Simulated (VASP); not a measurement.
# Settings for Ni: density of states

Ni, Fm-3m (no. 225), 1 atom in the cell. PBEsol, DFT+U; PAW potentials Ni (PBE set). VASP 6.6.1.

Wanted: density of states by 0.5 eV bins within 8 %; centre of the states within 12 eV below the valence top within 0.03 eV; states at the Fermi level within 8 %.

What the run is for: density of states; Accuracy asked: standard; k mesh of the density: 15 × 15 × 15.

Centre of the states within 12 eV below the valence top: counted from the Fermi level.

POSCAR:
```
Ni
1.0
    0.0000000000      1.7375729330      1.7375729330
    1.7375729330      0.0000000000      1.7375729330
    1.7375729330      1.7375729330      0.0000000000
Ni
1
Direct
    0.0000000000      0.0000000000      0.0000000000
```

The series start from Plane-wave cutoff (eV): 310; k-point mesh: 18 × 18 × 18; Energy points (NEDOS): 2001; Occupations for the DOS: ISMEAR=-5; Electronic threshold (eV): 1e-6; Precision mode (PREC): Accurate. Each series keeps the choices made before it, and each single choice may use up half of a tolerance. Times cover all steps of a run.

## Plane-wave cutoff (eV)

| Plane-wave cutoff (eV) | Density of states by 0.5 eV bins, largest deviation against the largest value | Centre of the states within 12 eV below the valence top (eV) | States at the Fermi level (states/eV/atom) | Time (s) |
|---|---|---|---|---|
| 220 | 24 % | -2.943 | 1.351 | 30 |
| 270 | 1.4 % | -3.113 | 1.152 | 42 |
| 310 | 2 % | -3.116 | 1.15 | 43 |
| 350 | 1.2 % | -3.111 | 1.154 | 57 |
| 430 | 0.085 % | -3.103 | 1.165 | 87 |
| 540 (reference) | 0 % | -3.103 | 1.166 | 116 |

Chosen: 270, the loosest value from which every tighter one stays within half of the tolerance.

## k-point mesh

| k-point mesh | Density of states by 0.5 eV bins, largest deviation against the largest value | Centre of the states within 12 eV below the valence top (eV) | States at the Fermi level (states/eV/atom) | Time (s) |
|---|---|---|---|---|
| 7 × 7 × 7 | 5.9 % | -3.135 | 1.523 | 27 |
| 9 × 9 × 9 | 3.3 % | -3.119 | 1.207 | 30 |
| 12 × 12 × 12 | 2.3 % | -3.118 | 1.272 | 30 |
| 15 × 15 × 15 | 1.1 % | -3.115 | 1.185 | 34 |
| 18 × 18 × 18 | 0.69 % | -3.113 | 1.152 | 42 |
| 21 × 21 × 21 | 0.45 % | -3.112 | 1.161 | 51 |
| 27 × 27 × 27 | 0.16 % | -3.111 | 1.156 | 76 |
| 32 × 32 × 32 (reference) | 0 % | -3.110 | 1.153 | 104 |

Chosen: 15 × 15 × 15.

## Energy points (NEDOS)

| Energy points (NEDOS) | Density of states by 0.5 eV bins, largest deviation against the largest value | Centre of the states within 12 eV below the valence top (eV) | States at the Fermi level (states/eV/atom) | Time (s) |
|---|---|---|---|---|
| 301 | 3 % | -3.116 | 1.185 | 36 |
| 501 | 0.96 % | -3.119 | 1.201 | 36 |
| 1001 | 0.18 % | -3.118 | 1.169 | 37 |
| 2001 | 0.37 % | -3.115 | 1.185 | 34 |
| 4001 (reference) | 0 % | -3.114 | 1.177 | 36 |

Chosen: 301.

## Occupations for the DOS

| Occupations for the DOS | Density of states by 0.5 eV bins, largest deviation against the largest value | Centre of the states within 12 eV below the valence top (eV) | States at the Fermi level (states/eV/atom) | Time (s) |
|---|---|---|---|---|
| ISMEAR=-5 | 0 % | -3.116 | 1.185 | 36 |
| ISMEAR=-4 | 0 % | -3.116 | 1.185 | 35 |
| ISMEAR=0 SIGMA=0.05 | 8.1 % | -3.091 | 1.027 | 35 |
| ISMEAR=0 SIGMA=0.1 | 8.1 % | -3.088 | 1.053 | 34 |
| ISMEAR=-15 SIGMA=0.025 | 0.5 % | -3.113 | 1.179 | 36 |
| ISMEAR=1 SIGMA=0.1 | 8.5 % | -3.092 | 1.001 | 36 |

Chosen: ISMEAR=-5; no other choice that stays within half of the tolerance saves 30 % of the time.

## Electronic threshold (eV)

| Electronic threshold (eV) | Density of states by 0.5 eV bins, largest deviation against the largest value | Centre of the states within 12 eV below the valence top (eV) | States at the Fermi level (states/eV/atom) | Time (s) |
|---|---|---|---|---|
| 0.001 | 1.7 % | -3.124 | 1.199 | 29 |
| 0.0001 | 0.069 % | -3.115 | 1.185 | 32 |
| 1e-5 | 0.075 % | -3.115 | 1.185 | 33 |
| 1e-6 (reference) | 0 % | -3.116 | 1.185 | 36 |

Chosen: 0.001.

## Precision mode (PREC)

| Precision mode (PREC) | Density of states by 0.5 eV bins, largest deviation against the largest value | Centre of the states within 12 eV below the valence top (eV) | States at the Fermi level (states/eV/atom) | Time (s) |
|---|---|---|---|---|
| Normal | 0.018 % | -3.124 | 1.199 | 20 |
| Accurate (reference) | 0 % | -3.124 | 1.199 | 29 |

Chosen: Normal.

## All choices together

| Input | Density of states by 0.5 eV bins, largest deviation against the largest value | Centre of the states within 12 eV below the valence top (eV) | States at the Fermi level (states/eV/atom) | Time (s) |
|---|---|---|---|---|
| the program's defaults but for cutoff and precision (naive) | 22 % | -2.814 | 1.095 | 26 |
| chosen settings | 2.9 % | -3.124 | 1.199 | 20 |
| reference settings throughout | 0 % | -3.100 | 1.157 | 268 |

The tolerance is met.

## The input

INCAR.step1:
```
SYSTEM = Ni
  GGA = PS
  ISPIN = 2
  MAGMOM = 1
  LORBIT = 11
  LDAU = .TRUE.
  LDAUTYPE = 2
  LDAUL = 2
  LDAUU = 5
  LDAUJ = 0
  ISMEAR = 1
  SIGMA = 0.1
  LWAVE = .FALSE.
  LCHARG = .TRUE.
  NBANDS = 25
  PREC = Normal
  LASPH = .TRUE.
  LREAL = .FALSE.
  ALGO = Normal
  EDIFF = 0.001
  NELM = 200
  GGA_COMPAT = .FALSE.
  ENCUT = 270
  LMAXMIX = 4
```

INCAR.step2, as INCAR.step1 but for:
```
- ISMEAR = 1
- SIGMA = 0.1
- LCHARG = .TRUE.
+ ISMEAR = -5
+ LCHARG = .FALSE.
+ NEDOS = 301
+ EMIN = -7.8216
+ EMAX = 17.1784
+ ICHARG = 11
```

KPOINTS.step1:
```
k-points
0
Gamma
  15 15 15
```

KPOINTS.step2:
```
Automatic mesh
0
Gamma
  15 15 15
  0 0 0
```

Commands (each step's output is kept before the next begins):
```
cat potpaw_PBE.64/Ni/POTCAR > POTCAR
cp INCAR.step1 INCAR
cp KPOINTS.step1 KPOINTS
mpirun -np 1 vasp_std > vasp.out
cp INCAR.step2 INCAR
cp KPOINTS.step2 KPOINTS
mpirun -np 1 vasp_std > vasp.out
```

Limits: U on an itinerant metal swells the cell and the moments, so these show the settings, not the material.

The chosen input took VASP 6.6.1 20 s on 1 core (AMD EPYC 7R13 (Zen 3)), a shared host.

## An input that fails: broadening that wipes out the structure

It runs to its end, but against the unchanged starting input it is off by 14 % in the density of states by 0.5 eV bins, 0.055 eV in the centre of the states within 12 eV below the valence top, 16 % in the states at the Fermi level.

Changes against the starting input:
```
(step 2)
- ISMEAR = -5
- NELM = 200
+ ISMEAR = 0
+ NELM = 67
+ SIGMA = 0.5
```
